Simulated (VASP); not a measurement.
# Li2O: input slips in a phonon run and what they do

Aim: see how common mistakes in a phonon run show up, on Li2O. The starting structure is a measured crystal structure from the Crystallography Open Database.

Method: Kohn-Sham DFT with plane waves and PAW; LDA, in VASP 6.6.1.

### 1. Starting point

The structure is cubic, space group Fm-3m (No. 225). The conventional cell has a = 4.610 Å, b = 4.610 Å, c = 4.610 Å, α = 90.00°, β = 90.00°, γ = 90.00°. O has 8 Li at 2.00 Å nearest. Li has 4 O at 2.00 Å nearest. Farther neighbours and most contacts between anions are not listed.

Structure file:

```cif
data_structure
_symmetry_space_group_name_H-M 'P 1'
_symmetry_Int_Tables_number 1
_cell_length_a 3.2598
_cell_length_b 3.2598
_cell_length_c 3.2598
_cell_angle_alpha 60.000
_cell_angle_beta 60.000
_cell_angle_gamma 60.000
_cell_volume 24.49
loop_
_atom_site_label
_atom_site_type_symbol
_atom_site_fract_x
_atom_site_fract_y
_atom_site_fract_z
_atom_site_occupancy
O1 O 0.00000 0.00000 0.00000 1
Li2 Li 0.75000 0.75000 0.75000 1
Li3 Li 0.25000 0.25000 0.25000 1
```

### 2. Reference modes

The cell comes from a relaxation at this level, not shown (22.55 Å³).

Input file INCAR:

```
SYSTEM = Li2O
PREC = Accurate
ENCUT = 650
EDIFF = 1E-08
NELM = 100
ISMEAR = 1
SIGMA = 0.15
LREAL = .FALSE.
ALGO = Normal
GGA = CA
NBANDS = 12
LORBIT = 11
LWAVE = .FALSE.
LCHARG = .FALSE.
KPAR = 4
IBRION = 8
ISIF = 2
```

Input file POSCAR:

```
Li2O
1.0
    0.0000000000      2.2422928376      2.2422928376
    2.2422928376      0.0000000000      2.2422928376
    2.2422928376      2.2422928376      0.0000000000
O Li
1 2
Direct
    0.0000000000      0.0000000000      0.0000000000
    0.7500000000      0.7500000000      0.7500000000
    0.2500000000      0.2500000000      0.2500000000
```

Input file KPOINTS:

```
Automatic mesh
0
Gamma
14 14 14
0 0 0
```

PAW data sets: O and Li_sv (LDA family, release 64).

On the command line:

```sh
$ mpirun -np 4 vasp_std
```

The program printed:

```text
[banner, memory and clock lines left out]
running    4 mpi-ranks, on    1 nodes
 distrk:  each k-point on    1 cores,    4 groups
 distr:  one band on    1 cores,    1 groups

 POSCAR found type information on POSCAR O Li
 POSCAR found :  2 types and       3 ions
 LDA part: xc-table for (Slater(with rela. corr.)+CA(PZ))
 , standard interpolation
 POSCAR, INCAR and KPOINTS ok, starting setup
 FFT: planning ... GRIDC
 FFT: planning ... GRID_SOFT
 FFT: planning ... GRID
 WAVECAR not read
 entering main loop
       N       E                     dE             d eps       ncg     rms          rms(c)
DAV:   1     0.480929069254E+02    0.48093E+02   -0.69083E+03  2504   0.126E+03
DAV:   2    -0.118174069108E+02   -0.59910E+02   -0.57200E+02  2920   0.252E+02
DAV:   3    -0.174566758955E+02   -0.56393E+01   -0.55902E+01  4704   0.585E+01
DAV:   4    -0.175062552274E+02   -0.49579E-01   -0.49565E-01  2880   0.698E+00
DAV:   5    -0.175066175217E+02   -0.36229E-03   -0.36229E-03  3372   0.468E-01    0.729E+00
DAV:   6    -0.158306711877E+02    0.16759E+01   -0.81053E+00  2552   0.162E+01    0.275E+00
DAV:   7    -0.157786512159E+02    0.52020E-01   -0.19098E-01  2924   0.330E+00    0.144E+00
DAV:   8    -0.157550876109E+02    0.23564E-01   -0.65351E-02  3180   0.241E+00    0.361E-01
DAV:   9    -0.157537454838E+02    0.13421E-02   -0.55005E-03  2936   0.669E-01    0.101E-01
DAV:  10    -0.157538429614E+02   -0.97478E-04   -0.27466E-04  2976   0.153E-01    0.372E-02
DAV:  11    -0.157538254317E+02    0.17530E-04   -0.26626E-05  2824   0.611E-02    0.822E-03
DAV:  12    -0.157538251593E+02    0.27244E-06   -0.30607E-06  3400   0.194E-02    0.353E-03
DAV:  13    -0.157538250704E+02    0.88842E-07   -0.12302E-06  2988   0.993E-03    0.965E-04
DAV:  14    -0.157538250683E+02    0.21628E-08   -0.16850E-08  2724   0.135E-03
   1 F= -.15753825E+02 E0= -.15754257E+02  d E =0.129595E-02
 Linear response reoptimize wavefunctions to high precision
DAV:   1    -0.157538250587E+02    0.95871E-08   -0.15399E-08  3740   0.989E-04
DAV:   2    -0.157538250587E+02   -0.38995E-10   -0.48917E-10  1948   0.250E-04
 Linear response DOF=           2
 Linear response progress:
  Degree of freedom:   1/  2
       N       E                     dE             d eps       ncg     rms          rms(c)
RMM:   1    -0.358356156150E+00   -0.35836E+00    0.18266E-01 12524   0.359E+00
RMM:   2    -0.351810239319E+00    0.65459E-02   -0.63916E-03 11398   0.578E-01    0.126E-01
RMM:   3    -0.353400180438E+00   -0.15899E-02   -0.15116E-03 11731   0.243E-01    0.659E-02
RMM:   4    -0.355384212304E+00   -0.19840E-02   -0.59262E-04 11522   0.163E-01    0.161E-02
RMM:   5    -0.355483567901E+00   -0.99356E-04   -0.82175E-05 12950   0.515E-02    0.288E-03
RMM:   6    -0.355435410773E+00    0.48157E-04   -0.11842E-05 13171   0.180E-02    0.120E-03
RMM:   7    -0.355431944545E+00    0.34662E-05   -0.16965E-06 13459   0.660E-03    0.288E-04
RMM:   8    -0.355426472852E+00    0.54717E-05    0.49931E-07 13733   0.243E-03    0.686E-05
RMM:   9    -0.355425326525E+00    0.11463E-05    0.11384E-07 14041   0.959E-04    0.395E-05
RMM:  10    -0.355425111486E+00    0.21504E-06   -0.16496E-08 14049   0.404E-04    0.987E-06
RMM:  11    -0.355425145548E+00   -0.34062E-07   -0.39214E-08 14358   0.177E-04    0.349E-06
RMM:  12    -0.355425158147E+00   -0.12598E-07   -0.57596E-08 14241   0.836E-05    0.168E-06
RMM:  13    -0.355425116819E+00    0.41327E-07    0.41379E-08 13919   0.440E-05    0.821E-07
RMM:  14    -0.355425125159E+00   -0.83398E-08   -0.51037E-08 12853   0.272E-05    0.448E-07
 first order change of Fermi-energy   0.14503E-02
 force on displaced ion       1 direction 1 :  -6.532   0.000   0.000
 Linear response progress:
  Degree of freedom:   2/  2
       N       E                     dE             d eps       ncg     rms          rms(c)
RMM:   1    -0.185132686258E+00   -0.18513E+00    0.30377E+00 12892   0.218E+01
RMM:   2    -0.189502363766E+00   -0.43697E-02   -0.23625E-02 18708   0.143E+00    0.461E-02
RMM:   3    -0.189615294369E+00   -0.11293E-03   -0.22352E-03 24570   0.329E-01    0.245E-02
RMM:   4    -0.189729224386E+00   -0.11393E-03   -0.49048E-04 25229   0.132E-01    0.361E-03
RMM:   5    -0.189773325178E+00   -0.44101E-04   -0.10110E-04 26170   0.555E-02    0.167E-03
RMM:   6    -0.189794408970E+00   -0.21084E-04   -0.14502E-05 25808   0.253E-02    0.823E-04
RMM:   7    -0.189814017114E+00   -0.19608E-04   -0.23976E-05 26038   0.140E-02    0.421E-04
RMM:   8    -0.189818130960E+00   -0.41138E-05   -0.52139E-05 26109   0.940E-03    0.122E-04
RMM:   9    -0.189819106593E+00   -0.97563E-06   -0.59239E-05 26255   0.701E-03    0.115E-04
RMM:  10    -0.189822521267E+00   -0.34147E-05   -0.55381E-05 25491   0.568E-03    0.245E-05
RMM:  11    -0.189823266878E+00   -0.74561E-06   -0.46102E-05 26350   0.478E-03    0.591E-06
RMM:  12    -0.189823735121E+00   -0.46824E-06   -0.43140E-05 26672   0.415E-03    0.134E-05
RMM:  13    -0.189823600570E+00    0.13455E-06   -0.38245E-05 26553   0.369E-03    0.283E-05
RMM:  14    -0.189823918883E+00   -0.31831E-06   -0.36391E-05 25174   0.334E-03    0.295E-05
RMM:  15    -0.189824031036E+00   -0.11215E-06   -0.32936E-05 25847   0.305E-03    0.325E-05
RMM:  16    -0.189824232150E+00   -0.20111E-06   -0.31348E-05 25848   0.281E-03    0.365E-05
RMM:  17    -0.189823984260E+00    0.24789E-06   -0.28536E-05 23577   0.260E-03    0.526E-05
RMM:  18    -0.189824137569E+00   -0.15331E-06   -0.26915E-05 23922   0.242E-03    0.548E-05
RMM:  19    -0.189824105542E+00    0.32027E-07   -0.24434E-05 24114   0.226E-03    0.600E-05
RMM:  20    -0.189824179543E+00   -0.74001E-07   -0.22759E-05 23319   0.211E-03    0.628E-05
 first order change of Fermi-energy   0.63417E-04
 force on displaced ion       2 direction 1 :  -5.707   0.000   0.000
 Linear response finished
```

Run time: 6.5 min. Hardware: 4 MPI ranks of AMD EPYC 7R43, shared host; peak memory 1.5 GiB.

Lines that name or quote the potential files are left out of all logs, and their timing lines are given in words.

From OUTCAR (step 2):

```text
ion  position               nearest neighbor table
   1  0.000  0.000  0.000-   2 1.94   2 1.94   2 1.94   2 1.94   3 1.94   3 1.94   3 1.94   3 1.94

  LATTYP: Found a face centered cubic cell.
 ALAT       =     4.4845856752

 Subroutine GETGRP returns: Found 48 space group operations
 (whereof 48 operations were pure point group operations)

The static configuration has the point symmetry O_h .

 Found    104 irreducible k-points:

   k-points           NKPTS =    104   k-points in BZ     NKDIM =    104   number of bands    NBANDS=     12

   dimension x,y,z NGX =    28 NGY =   28 NGZ =   28
   dimension x,y,z NGXF=    56 NGYF=   56 NGZF=   56

   ENCUT  =  650.0 eV  47.77 Ry    6.91 a.u.   6.59  6.59  6.59*2*pi/ulx,y,z

   NELECT =      12.0000    total number of electrons

 k-points in reciprocal lattice and weights: Automatic mesh
   0.00000000  0.00000000  0.00000000       0.000
   0.07142857  0.00000000  0.00000000       0.003
   0.14285714  0.00000000  0.00000000       0.003
   0.21428571  0.00000000  0.00000000       0.003
   0.28571429  0.00000000  0.00000000       0.003
   0.35714286  0.00000000  0.00000000       0.003
   0.42857143  0.00000000  0.00000000       0.003
   0.50000000  0.00000000  0.00000000       0.001
   0.07142857  0.07142857  0.00000000       0.002
[...]
-0.28571429  0.42857143  0.21428571       0.009
  -0.28571429  0.50000000  0.21428571       0.004

 average (electrostatic) potential at core
       1 -71.5790       2 -62.6013       3 -62.6013

  Total       -0.0001664     -0.0001664     -0.0001664      0.0000000      0.0000000      0.0000000
  in kB       -0.0118270     -0.0118270     -0.0118270      0.0000000      0.0000000      0.0000000
  external PRESSURE =      -0.0118270 kB  Pullay stress =       0.0000000 kB

  energy-cutoff  :      650.00
  volume of cell :       22.55
      direct lattice vectors                 reciprocal lattice vectors
     0.000000000  2.242292838  2.242292838    -0.222986040  0.222986040  0.222986040
     2.242292838  0.000000000  2.242292838     0.222986040 -0.222986040  0.222986040
     2.242292838  2.242292838  0.000000000     0.222986040  0.222986040 -0.222986040

 POSITION                                       TOTAL-FORCE (eV/Angst)
 -----------------------------------------------------------------------------------
      0.00000      0.00000      0.00000         0.000000      0.000000      0.000000
      3.36344      3.36344      3.36344        -0.000000     -0.000000     -0.000000
      1.12115      1.12115      1.12115        -0.000000      0.000000      0.000000
 -----------------------------------------------------------------------------------
    total drift:                                0.000000      0.000000      0.000000

 Eigenvectors and eigenvalues of the dynamical matrix
 ----------------------------------------------------

   1 f  =   16.846209 THz   105.847852 2PiTHz  561.929042 cm-1    69.670290 meV
             X         Y         Z           dx          dy          dz
      0.000000  0.000000  0.000000     0.000000   -0.000000    0.000000
      3.363439  3.363439  3.363439    -0.603665   -0.333498   -0.156100
      1.121146  1.121146  1.121146     0.603665    0.333498    0.156100

   2 f  =   16.846209 THz   105.847852 2PiTHz  561.929042 cm-1    69.670290 meV
             X         Y         Z           dx          dy          dz
      0.000000  0.000000  0.000000     0.000000   -0.000000    0.000000
      3.363439  3.363439  3.363439    -0.102215   -0.136211    0.686293
      1.121146  1.121146  1.121146     0.102215    0.136211   -0.686293

   3 f  =   16.846209 THz   105.847852 2PiTHz  561.929042 cm-1    69.670290 meV
             X         Y         Z           dx          dy          dz
      0.000000  0.000000  0.000000    -0.000000    0.000000   -0.000000
      3.363439  3.363439  3.363439     0.353752   -0.608462   -0.068076
      1.121146  1.121146  1.121146    -0.353752    0.608462    0.068076

   4 f  =   14.625528 THz    91.894905 2PiTHz  487.855114 cm-1    60.486298 meV
             X         Y         Z           dx          dy          dz
      0.000000  0.000000  0.000000     0.448255    0.493047    0.149805
      3.363439  3.363439  3.363439    -0.338983   -0.372856   -0.113286
      1.121146  1.121146  1.121146    -0.338983   -0.372856   -0.113286

   5 f  =   14.625528 THz    91.894905 2PiTHz  487.855114 cm-1    60.486298 meV
             X         Y         Z           dx          dy          dz
      0.000000  0.000000  0.000000    -0.233903    0.017762    0.641439
      3.363439  3.363439  3.363439     0.176884   -0.013432   -0.485074
      1.121146  1.121146  1.121146     0.176884   -0.013432   -0.485074

   6 f  =   14.625528 THz    91.894905 2PiTHz  487.855114 cm-1    60.486298 meV
             X         Y         Z           dx          dy          dz
      0.000000  0.000000  0.000000     0.459159   -0.472291    0.180512
      3.363439  3.363439  3.363439    -0.347228    0.357159   -0.136508
      1.121146  1.121146  1.121146    -0.347228    0.357159   -0.136508

   7 f/i=    0.008089 THz     0.050825 2PiTHz    0.269819 cm-1     0.033453 meV
             X         Y         Z           dx          dy          dz
      0.000000  0.000000  0.000000     0.716682    0.138005    0.029192
      3.363439  3.363439  3.363439     0.473853    0.091245    0.019301
      1.121146  1.121146  1.121146     0.473853    0.091245    0.019301

   8 f/i=    0.008089 THz     0.050825 2PiTHz    0.269819 cm-1     0.033453 meV
             X         Y         Z           dx          dy          dz
      0.000000  0.000000  0.000000     0.132718   -0.710917    0.102533
      3.363439  3.363439  3.363439     0.087750   -0.470042    0.067793
      1.121146  1.121146  1.121146     0.087750   -0.470042    0.067793

   9 f/i=    0.008089 THz     0.050825 2PiTHz    0.269819 cm-1     0.033453 meV
             X         Y         Z           dx          dy          dz
      0.000000  0.000000  0.000000     0.047784   -0.095299   -0.722610
      3.363439  3.363439  3.363439     0.031594   -0.063009   -0.477773
      1.121146  1.121146  1.121146     0.031594   -0.063009   -0.477773

 ELASTIC MODULI CONTR FROM IONIC RELAXATION (kBar)
 Direction    XX          YY          ZZ          XY          YZ          ZX
 --------------------------------------------------------------------------------
 XX           0.0000      0.0000      0.0000      0.0000      0.0000      0.0000
 YY           0.0000      0.0000      0.0000      0.0000      0.0000      0.0000
 ZZ           0.0000      0.0000      0.0000      0.0000      0.0000      0.0000
 XY           0.0000      0.0000      0.0000    -23.5026      0.0000      0.0000
 YZ           0.0000      0.0000      0.0000      0.0000    -23.5026      0.0000
 ZX           0.0000      0.0000      0.0000      0.0000      0.0000    -23.5026
 --------------------------------------------------------------------------------
```

Energies printed during the response cycles are not total energies of the cell. Methfessel-Paxton smearing is not meant for a cell with a gap.

Reference: the zone-centre modes are T2g 561.9, T1u 487.9 cm⁻¹.

### 3. Modes with finite displacements, else as the reference

Against step 2 the input has IBRION = 6, NFREE = 2 and POTIM = 0.015 (also changed: NSW).

Changes to INCAR since step 2:

```diff
@@ -15,3 +15,6 @@
 KPAR = 4
-IBRION = 8
+IBRION = 6
+NFREE = 2
+POTIM = 0.015
+NSW = 1
 ISIF = 2
```

POSCAR is that of step 2.

KPOINTS is that of step 2.

On the command line:

```sh
$ mpirun -np 4 vasp_std
```

The program printed:

```text
[... set-up lines as in an earlier step ...]
 entering main loop
       N       E                     dE             d eps       ncg     rms          rms(c)
[... 14 cycles as in an earlier step ...]
   1 F= -.15753825E+02 E0= -.15754257E+02  d E =0.129595E-02
[...]
2 F= -.15753092E+02 E0= -.15753524E+02  d E =0.129614E-02
[...]
3 F= -.15753092E+02 E0= -.15753524E+02  d E =0.129614E-02
[...]
4 F= -.15753185E+02 E0= -.15753615E+02  d E =0.128908E-02
[...]
5 F= -.15753185E+02 E0= -.15753615E+02  d E =0.128906E-02
 Finite differences progress:
  Degree of freedom:   2/  2
  Displacement:        2/  2
  Total:               4/  4
```

The job ended after 1.8 min (4 MPI ranks; peak memory 1.2 GiB; 7 min of CPU time).

OUTCAR, selected parts (step 3):

```text
  Total        0.0026725      0.0013329      0.0013329      0.0000000     -0.0136046      0.0000000
  in kB        0.1898992      0.0947131      0.0947131      0.0000000     -0.9666928      0.0000000
  external PRESSURE =       0.1264418 kB  Pullay stress =       0.0000000 kB

 POSITION                                       TOTAL-FORCE (eV/Angst)
 -----------------------------------------------------------------------------------
      0.00000      0.00000      0.00000        -0.048975     -0.000000     -0.000000
      3.34844      3.36344      3.36344         0.085218      0.000000      0.000000
      1.12115      1.12115      1.12115        -0.036244     -0.000000     -0.000000
 -----------------------------------------------------------------------------------
    total drift:                                0.000147      0.000000      0.000000

  FREE ENERGIE OF THE ION-ELECTRON SYSTEM (eV)
  ---------------------------------------------------
  free  energy   TOTEN  =       -15.7531854006 eV

  energy  without entropy=      -15.7544744636  energy(sigma->0) =      -15.75361509

[... 2 parts as in an earlier step ...]

[... 1 further part left out ...]
[key lines of the parts left out:]
E-fermi :   1.6810
```

The last energy, forces and stress in OUTCAR belong to the last displaced cell, not to that of POSCAR.

With finite displacements, else as the reference the modes are T2g 560.5, T1u 487.3 cm⁻¹; the largest shift is -1.4 cm⁻¹, in T2g, from the reference.

### 4. Modes with perturbation theory asked for with a meta-GGA

A slip made on purpose: perturbation theory asked for with a meta-GGA. Against step 2 the input has METAGGA = R2SCAN, LASPH = .TRUE. and no GGA (also changed: NELM).

Input file INCAR:

```
SYSTEM = Li2O
PREC = Accurate
ENCUT = 650
EDIFF = 1E-08
NELM = 60
ISMEAR = 1
SIGMA = 0.15
LREAL = .FALSE.
ALGO = Normal
NBANDS = 12
LORBIT = 11
LWAVE = .FALSE.
LCHARG = .FALSE.
KPAR = 4
IBRION = 8
ISIF = 2
METAGGA = R2SCAN
LASPH = .TRUE.
```

POSCAR is that of step 3.

KPOINTS is that of step 3.

On the command line:

```sh
$ mpirun -np 4 vasp_std
```

The program printed:

```text
[banner, memory and clock lines left out]
running    4 mpi-ranks, on    1 nodes
[...]
|                                                                             |
|               ----> ADVICE to this user running VASP <----                  |
|                                                                             |
|     You enforced a specific xc type in the INCAR file but a different       |
|     [... a line on the potential file left out ...]
|     I HOPE YOU KNOW WHAT YOU ARE DOING!                                     |
|                                                                             |

 LDA part: xc-table for (None), standard interpolation
 POSCAR, INCAR and KPOINTS ok, starting setup
[...]
entering main loop
       N       E                     dE             d eps       ncg     rms          rms(c)
DAV:   1     0.285314846534E+02    0.28531E+02   -0.71227E+03  2504   0.129E+03
DAV:   2    -0.347482985134E+02   -0.63280E+02   -0.60423E+02  2924   0.263E+02
[...]
1 F= -.36603665E+02 E0= -.36604130E+02  d E =0.139643E-02
|                                                                             |
|     EEEEEEE  RRRRRR   RRRRRR   OOOOOOO  RRRRRR      ###     ###     ###     |
|     E        R     R  R     R  O     O  R     R     ###     ###     ###     |
|     E        R     R  R     R  O     O  R     R     ###     ###     ###     |
|     EEEEE    RRRRRR   RRRRRR   O     O  RRRRRR       #       #       #      |
|     E        R   R    R   R    O     O  R   R                               |
|     E        R    R   R    R   O     O  R    R      ###     ###     ###     |
|     EEEEEEE  R     R  R     R  OOOOOOO  R     R     ###     ###     ###     |
|                                                                             |
|     You have switched on METAGGA and linear-response routines. This         |
|     combination is currently not supported. If you have selected            |
|     LEPSILON=.TRUE., you can try using LCALCEPS=.TRUE. instead. In all      |
|     other cases, VASP will stop. SOOO sorry...                              |
|                                                                             |
|       ---->  I REFUSE TO CONTINUE WITH THIS SICK JOB ... BYE!!! <----       |
|                                                                             |

1
1
1
1
```

It took 2.3 min on 4 MPI ranks.

VASP stopped with this message: “You have switched on METAGGA and linear-response routines. This combination is currently not supported. If you have selected LEPSILON=.TRUE., you can try using LCALCEPS=.TRUE. instead”.

(Continued in part 2 of 2.)

[Lines on the potential files, build, host, timing and source positions are cut from VASP's logs without a mark.]

[Logs are printed without paths, hosts, clocks, repeated set-up lines and the standing remarks that a program may print on its own settings, such as how far it seeks lower states.]

[Hosts, paths, dates, database ids (printed as entryN), source tags and the programs' standing remarks are cut or masked in the printed files.]
